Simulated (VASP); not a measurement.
Wanted: the native input for a VASP 6.6.1 run.

```yaml
Task: single point
Functional: PBEsol
Potentials_or_basis: VASP PAW PBE potentials, release 64 (La, Sb)
Cutoff: 520 eV
k_mesh: 12 × 12 × 12
Occupations: fermi-dirac, width 0.05 eV
Spin: no spin polarisation
Dipole_correction: no
Further_INCAR_settings: ALGO = Normal; EDIFF = 1e-07; NBANDS = 15
```

The structure of LaSb lies in POSCAR:

```
LaSb
1.0
    0.0000000000      3.2084589560      3.2084589560
    3.2084589560      0.0000000000      3.2084589560
    3.2084589560      3.2084589560      0.0000000000
La Sb
1 1
Direct
    0.0000000000      0.0000000000      0.0000000000
    0.5000000000      0.5000000000      0.5000000000
```

One way to write it, as run:

INCAR

```
SYSTEM = LaSb
PREC     = Accurate       ! precision mode
ENCUT    = 520            ! plane-wave cutoff, eV
EDIFF    = 1E-7           ! SCF threshold, eV
ISMEAR   = -1             ! smearing method
SIGMA    = 0.05           ! smearing width, eV
LREAL    = .FALSE.        ! projectors in reciprocal space
LASPH    = .TRUE.         ! aspherical terms in the spheres
NELM     = 80             ! most SCF steps
ALGO     = Normal         ! electronic algorithm
ISIF     = 2              ! what is computed and relaxed
LWAVE    = .FALSE.        ! write WAVECAR
LCHARG   = .TRUE.         ! write CHGCAR
GGA      = PS             ! functional
LELF     = .TRUE.         ! ELF
LVHAR    = .TRUE.       
NBANDS   = 15             ! bands
```

KPOINTS

```
regular mesh
0
G
  12 12 12
  0 0 0
```

Potentials or basis: VASP PAW PBE potentials, release 64 (La, Sb).

Launch:

```console
$ cat potpaw_PBE.64/La/POTCAR potpaw_PBE.64/Sb/POTCAR > POTCAR
$ mpirun -np 1 vasp_std > vasp.out
```

It gave:

- Pressure: 1.0 GPa
- Band gap on the k mesh: zero (bands 8 and 9 overlap by 0.52 eV)

Caveat: the PAW data sets were made with another functional, which shifts forces and pressure a little; spin-orbit coupling is left out, which moves the levels of the heavy elements.

Run time: 120 s on 1 thread of Intel(R) Xeon(R) Platinum 8259CL CPU @ 2.50GHz (Skylake/Cascade Lake), on a shared host, peak memory 0.27 GiB.
